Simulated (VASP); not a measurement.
# HfPbO3 (Pm-3m) in VASP: notebook

The runs below take HfPbO3 through relaxation of volume and atoms at fixed shape, single point, with PBEsol.

Everything below comes from runs of VASP 6.6.1. Logs are shortened: lines on timing, memory, paths and dates and some standing lists are left out, and cuts for length are marked.

### Step 1. The cell of the first run

It takes space group Pm-3m (No. 221, cubic). Conventional cell: a = 4.155 Å, b = 4.155 Å, c = 4.155 Å, α = 90.00°, β = 90.00°, γ = 90.00°. Hf (site symmetry m-3m) has 6 O at 2.08 Å within 2.8 Å. Pb (site symmetry m-3m) has 12 O at 2.94 Å and 8 Hf at 3.60 Å within 3.9 Å. O (site symmetry 4/mmm) has 2 Hf at 2.08 Å within 2.8 Å.

### Step 2. Relaxation of volume and atoms at fixed shape, PBEsol

Input file INCAR:

```
PREC = Accurate ; ENCUT = 600
EDIFF = 1E-7 ; ISMEAR = 0
SIGMA = 0.01 ; LREAL = False
LASPH = True ; NELM = 120
ALGO = Normal ; ISIF = 8
LWAVE = False ; LCHARG = False
GGA = PS ; IBRION = 2
NSW = 80 ; EDIFFG = -0.01
GGA_COMPAT = False ; NELMIN = 4
```

Input file KPOINTS:

```
Automatic mesh
0
Gamma
  5 5 5
```

Input file POSCAR:

```
HfPbO3
1.0
    4.1554810000      0.0000000000      0.0000000000
    0.0000000000      4.1554810000      0.0000000000
    0.0000000000      0.0000000000      4.1554810000
Hf Pb O
1 1 3
Direct
    0.5000000000      0.5000000000      0.5000000000
    0.0000000000      0.0000000000      0.0000000000
    0.0000000000      0.5000000000      0.5000000000
    0.5000000000      0.0000000000      0.5000000000
    0.5000000000      0.5000000000      0.0000000000
```

Potentials or basis: VASP PAW PBE potentials, release 64 (Hf_pv, Pb_d, O).

Started as:

```console
cat potpaw_PBE.64/Hf_pv/POTCAR potpaw_PBE.64/Pb_d/POTCAR potpaw_PBE.64/O/POTCAR > POTCAR
mpirun -np 1 vasp_std > vasp.out
```

OUTCAR:

```text
PREC = Accurate
   ENCUT = 600
   EDIFF = 1E-7
   ISMEAR = 0
   LREAL = False
   LASPH = True
   NELM = 120
   ISIF = 8
   GGA = PS
   IBRION = 2
   NSW = 80
   EDIFFG = -0.01
   NELMIN = 4

 ion  position               nearest neighbor table
   1  0.500  0.500  0.500-   3 2.08   4 2.08   5 2.08   5 2.08   4 2.08   3 2.08   2 3.60   2 3.60
                             2 3.60   2 3.60   2 3.60   2 3.60   2 3.60   2 3.60
   2  0.000  0.000  0.000-   3 2.94   4 2.94   5 2.94   3 2.94   4 2.94   3 2.94   5 2.94   3 2.94
                             4 2.94   5 2.94   4 2.94   5 2.94   1 3.60   1 3.60   1 3.60   1 3.60
   3  0.000  0.500  0.500-   1 2.08   1 2.08   2 2.94   2 2.94   2 2.94   2 2.94
   4  0.500  0.000  0.500-   1 2.08   1 2.08   2 2.94   2 2.94   2 2.94   2 2.94
   5  0.500  0.500  0.000-   1 2.08   1 2.08   2 2.94   2 2.94   2 2.94   2 2.94

  LATTYP: Found a simple cubic cell.
 ALAT       =     4.1554810000

  Lattice vectors:

 A1 = (   4.1554810000,   0.0000000000,   0.0000000000)
 A2 = (   0.0000000000,   4.1554810000,   0.0000000000)
 A3 = (   0.0000000000,   0.0000000000,   4.1554810000)

Analysis of symmetry for initial positions (statically):
=====================================================================
 Subroutine PRICEL returns:
 Original cell was already a primitive cell.

 Routine SETGRP: Setting up the symmetry group for a
 simple cubic supercell.

 Subroutine GETGRP returns: Found 48 space group operations
 (whereof 48 operations were pure point group operations)
 out of a pool of 48 trial point group operations.

The static configuration has the point symmetry O_h .

Analysis of symmetry for dynamics (positions and initial velocities):
=====================================================================
 Subroutine PRICEL returns:
 Original cell was already a primitive cell.

 Routine SETGRP: Setting up the symmetry group for a
 simple cubic supercell.

 Subroutine GETGRP returns: Found 48 space group operations
 (whereof 48 operations were pure point group operations)
 out of a pool of 48 trial point group operations.

The dynamic configuration has the point symmetry O_h .

 Subroutine INISYM returns: Found 48 space group operations
 (whereof 48 operations are pure point group operations),
 and found     1 'primitive' translations

----------------------------------------------------------------------------------------

                                     Primitive cell
[... 72 lines left out ...]
 SYSTEM =  unknown system
   PREC   = accura    normal or accurate (medium, high low for compatibility)
   ISTART =      0    job   : 0-new  1-cont  2-samecut
   ICHARG =      2    charge: 1-file 2-atom 10-const
   ISPIN  =      1    spin polarized calculation?
   LNONCOLLINEAR =      F non collinear calculations
   LSORBIT =      F    spin-orbit coupling
   LASPH  =      T    aspherical Exc in radial PAW
   ENCUT  =  600.0 eV  44.10 Ry    6.64 a.u.   8.30  8.30  8.30*2*pi/ulx,y,z
   NELM   =    120;   NELMIN=  4; NELMDL= -5     # of ELM steps
   EDIFF  = 0.1E-06   stopping-criterion for ELM
   LREAL  =      F    real-space projection
   EDIFFG = -.1E-01   stopping-criterion for IOM
   NSW    =     80    number of steps for IOM
   IBRION =      2    ionic relax: 0-MD 1-quasi-New 2-CG
   NFREE  =      1    steps in history (QN), initial steepest desc. (CG)
   ISIF   =      8    stress and relaxation
   ISYM   =      2    0-nonsym 1-usesym 2-fastsym
   POTIM  = 0.5000    time-step for ionic-motion
   TEBEG  =    0.0;   TEEND  =   0.0 temperature during run
   PSTRESS=    0.0 pullay stress
   NELECT =      42.0000    total number of electrons
   NUPDOWN=      -1.0000    fix difference up-down
   EMIN   =  10.00;   EMAX   =-10.00  energy-range for DOS
   EFERMI =   0.00;   METHOD = LEGACY
   ISMEAR =     0;   SIGMA  =   0.01  broadening in eV -4-tet -1-fermi 0-gaus
   EFERMI_NEDOS =   21; number of points for ismear=-14 and -15
   IALGO  =     38    algorithm
   IMIX   =      4    mixing-type and parameters
     AMIX     =   0.40;   BMIX     =  1.00
     AMIX_MAG =   1.60;   BMIX_MAG =  1.00
  volume/ion in A,a.u.               =      14.35        96.85
  Fermi-wavevector in a.u.,A,eV,Ry     =   1.369420  2.587828 25.515152  1.875311
  Thomas-Fermi vector in A             =   2.495297
   LORBIT       =      0    0 simple, 1 ext, 2 COOP (PROOUT), +10 PAW based schemes
   GGA     = PS    functional components
   LHFCALC =     F    Hartree Fock is set to
   AEXX    =    0.0000 exact exchange contribution
   IVDW    =     0    specifies the selected vdW correction
   LEPSILON=     F    determine dielectric tensor
   LRPA    =     F    only Hartree local field effects (RPA)
 conjugate gradient relaxation of ions
 non-spin polarized calculation
 Gauss-broadening in eV      SIGMA  =   0.01
  energy-cutoff  :      600.00
  volume of cell :       71.76
 maximum number of plane-waves:      2425
 NGX is ok and might be reduce to    36
   NGX = 17   NGY = 17   NGZ = 17

--------------------------------------- Ionic step        1  -------------------------------------------

 number of electron      41.9999996 magnetization

 Free energy of the ion-electron system (eV)
  ---------------------------------------------------
  ext. energy  EPLUGINS =         0.00000000
  ---------------------------------------------------
  free energy    TOTEN  =       -43.01404089 eV

  energy without entropy =      -43.01404089  energy(sigma->0) =      -43.01404089

------------------------ aborting loop because EDIFF is reached ----------------------------------------

  FORCE on cell =-STRESS in cart. coord.  units (eV):
  Direction    XX          YY          ZZ          XY          YZ          ZX
  --------------------------------------------------------------------------------------
  -------------------------------------------------------------------------------------
  Total       -2.6910859     -2.6910859     -2.6910859     -0.0000000     -0.0000000      0.0000000
  in kB      -60.0861317    -60.0861317    -60.0861317     -0.0000000     -0.0000000      0.0000000
  external PRESSURE =     -60.0861317 kB  Pullay stress =       0.0000000 kB
[... 65 lines left out ...]
--------------------------------------- Ionic step        3  -------------------------------------------

 number of electron      41.9999990 magnetization

 Free energy of the ion-electron system (eV)
  ---------------------------------------------------
  ext. energy  EPLUGINS =         0.00000000
  ---------------------------------------------------
  free energy    TOTEN  =       -43.06315159 eV

  energy without entropy =      -43.06315159  energy(sigma->0) =      -43.06315159

 E-fermi :   4.0659     XC(G=0): -11.4079

 val. band max:        4.0121581756   @ k =   0.4000   0.4000   0.4000
 cond. band min:       6.9998969569   @ k =   0.4000   0.0000   0.0000
 fundamental gap:      2.9877387813
 Fermi energy:         4.0659272848

 k-point     1 :       0.0000    0.0000    0.0000
  band No.  band energies     occupation
      1     -24.3896      2.00000
      2     -24.3896      2.00000
      3     -24.3896      2.00000
      4     -12.9953      2.00000
      5     -12.2417      2.00000
      6     -12.2417      2.00000
[... 301 lines left out ...]
  FREE ENERGIE OF THE ION-ELECTRON SYSTEM (eV)
  ---------------------------------------------------
  free  energy   TOTEN  =       -43.0631515916 eV

  energy  without entropy=      -43.0631515916  energy(sigma->0) =      -43.06315159

 reached required accuracy - stopping structural energy minimisation
```

OSZICAR:

```text
N       E                     dE             d eps       ncg     rms          rms(c)
DAV:   1     0.475115464182E+03    0.47512E+03   -0.24280E+04   500   0.206E+03
DAV:   2     0.655282821083E+01   -0.46856E+03   -0.45735E+03   561   0.536E+02
DAV:   3    -0.479619520646E+02   -0.54515E+02   -0.51873E+02   606   0.169E+02
[... 36 lines left out ...]
DAV:   8    -0.430631852956E+02    0.25817E-05   -0.57265E-05   607   0.138E-01    0.213E-01
DAV:   9    -0.430631549248E+02    0.30371E-04   -0.10343E-04   741   0.127E-01    0.125E-01
DAV:  10    -0.430631523773E+02    0.25475E-05   -0.17304E-05   545   0.295E-02    0.499E-02
DAV:  11    -0.430631515904E+02    0.78685E-06   -0.56994E-06   697   0.162E-02    0.122E-02
DAV:  12    -0.430631515916E+02   -0.11169E-08   -0.17844E-07   393   0.289E-03
   3 F= -.43063152E+02 E0= -.43063152E+02  d E =-.491107E-01
```

Run time: 77 s. Hardware: 1 thread of Intel Xeon 8481C, shared host; peak memory 0.23 GiB.

What came out:

| Quantity | Value |
| --- | --- |
| Free energy | -43.0632 eV |
| Relaxed volume | 13.85 Å³/atom |
| Relaxed cell | a = 4.106 Å, b = 4.106 Å, c = 4.106 Å, α = 90.00°, β = 90.00°, γ = 90.00° |
| Space group after relaxing (to 0.1 Å) | Pm-3m (No. 221) |
| Energy gained by relaxing | 9.8 meV/atom |
| Ionic steps | 3 |
| Pressure after relaxing | 0.0 GPa |
| Band gap on the k mesh | 2.99 eV (least direct gap 3.13 eV) |

Step by step:
| step | energy change (eV) | largest force (eV/Å) | pressure (GPa) | volume (Å³) |
| --- | --- | --- | --- | --- |
| 1 | 0.0000 | 0.0000 | -6.01 | 71.76 |
| 2 | 0.0256 | 0.0000 | 8.56 | 66.31 |
| 3 | -0.0491 | 0.0000 | -0.04 | 69.24 |

Final structure:
```
CELL_PARAMETERS angstrom
4.10641 0.00000 0.00000
0.00000 4.10641 0.00000
0.00000 0.00000 4.10641
ATOMIC_POSITIONS crystal
Hf 0.50000 0.50000 0.50000
Pb 0.00000 0.00000 0.00000
O 0.00000 0.50000 0.50000
O 0.50000 0.00000 0.50000
O 0.50000 0.50000 0.00000
```

Caveat: the PAW data sets were made with another functional, which shifts forces and pressure a little; spin-orbit coupling is left out, which moves the levels of the heavy elements; an odd mesh through Γ misses points on the zone boundary, where band edges can lie.

### Step 3. Single point, PBEsol

This run uses another cell than the first one, of 13.98 Å³/atom.

Input file INCAR:

```
SYSTEM = HfPbO3
PREC     = Accurate       ! precision mode
ENCUT    = 600            ! plane-wave cutoff, eV
EDIFF    = 1E-6           ! SCF threshold, eV
ISMEAR   = 0              ! smearing method
SIGMA    = 0.01           ! smearing width, eV
LREAL    = .False.        ! projectors in reciprocal space
LASPH    = .True.         ! aspherical terms in the spheres
NELM     = 120            ! most SCF steps
ALGO     = Normal         ! electronic algorithm
ISIF     = 2              ! what is computed and relaxed
LWAVE    = .False.        ! write WAVECAR
LCHARG   = .False.        ! write CHGCAR
GGA      = PS             ! functional
NBANDS   = 29             ! bands
GGA_COMPAT= .False.
```

Input file KPOINTS:

```
regular mesh
0
Gamma
  5 5 5
  0 0 0
```

POSCAR: that of step 2 with these lines changed.

```diff
@@ -2,5 +2,5 @@
 1.0
-    4.1554810000      0.0000000000      0.0000000000
-    0.0000000000      4.1554810000      0.0000000000
-    0.0000000000      0.0000000000      4.1554810000
+    4.1188571732      0.0000000000      0.0000000000
+    0.0000000000      4.1188571732      0.0000000000
+    0.0000000000      0.0000000000      4.1188571732
 Hf Pb O
```

Potentials or basis: VASP PAW PBE potentials, release 64 (Hf_pv, Pb_d, O).

Started as:

```console
cat potpaw_PBE.64/Hf_pv/POTCAR potpaw_PBE.64/Pb_d/POTCAR potpaw_PBE.64/O/POTCAR > POTCAR
mpirun -np 1 vasp_std > vasp.out
```

It took 36 s on 1 thread of Intel Xeon (Emerald Rapids), shared host; peak memory 0.21 GiB.

The run converged. Its results:

```yaml
Free_energy: -43.0561 eV
Pressure: -1.6 GPa
Band_gap_on_the_k_mesh: 2.95 eV (least direct gap 3.11 eV)
```

Levels at points of the mesh, in eV from the valence-band top:
```
           k point  band 17  band 18  band 19  band 20  band 21  band 22  band 23  band 24  band 25  band 26
(0.00, 0.00, 0.00)    -0.90    -0.90    -0.32    -0.32    -0.32     4.31     4.31     4.31     6.75     6.75
```

Caveat: the PAW data sets were made with another functional, which shifts forces and pressure a little; spin-orbit coupling is left out, which moves the levels of the heavy elements; an odd mesh through Γ misses points on the zone boundary, where band edges can lie.
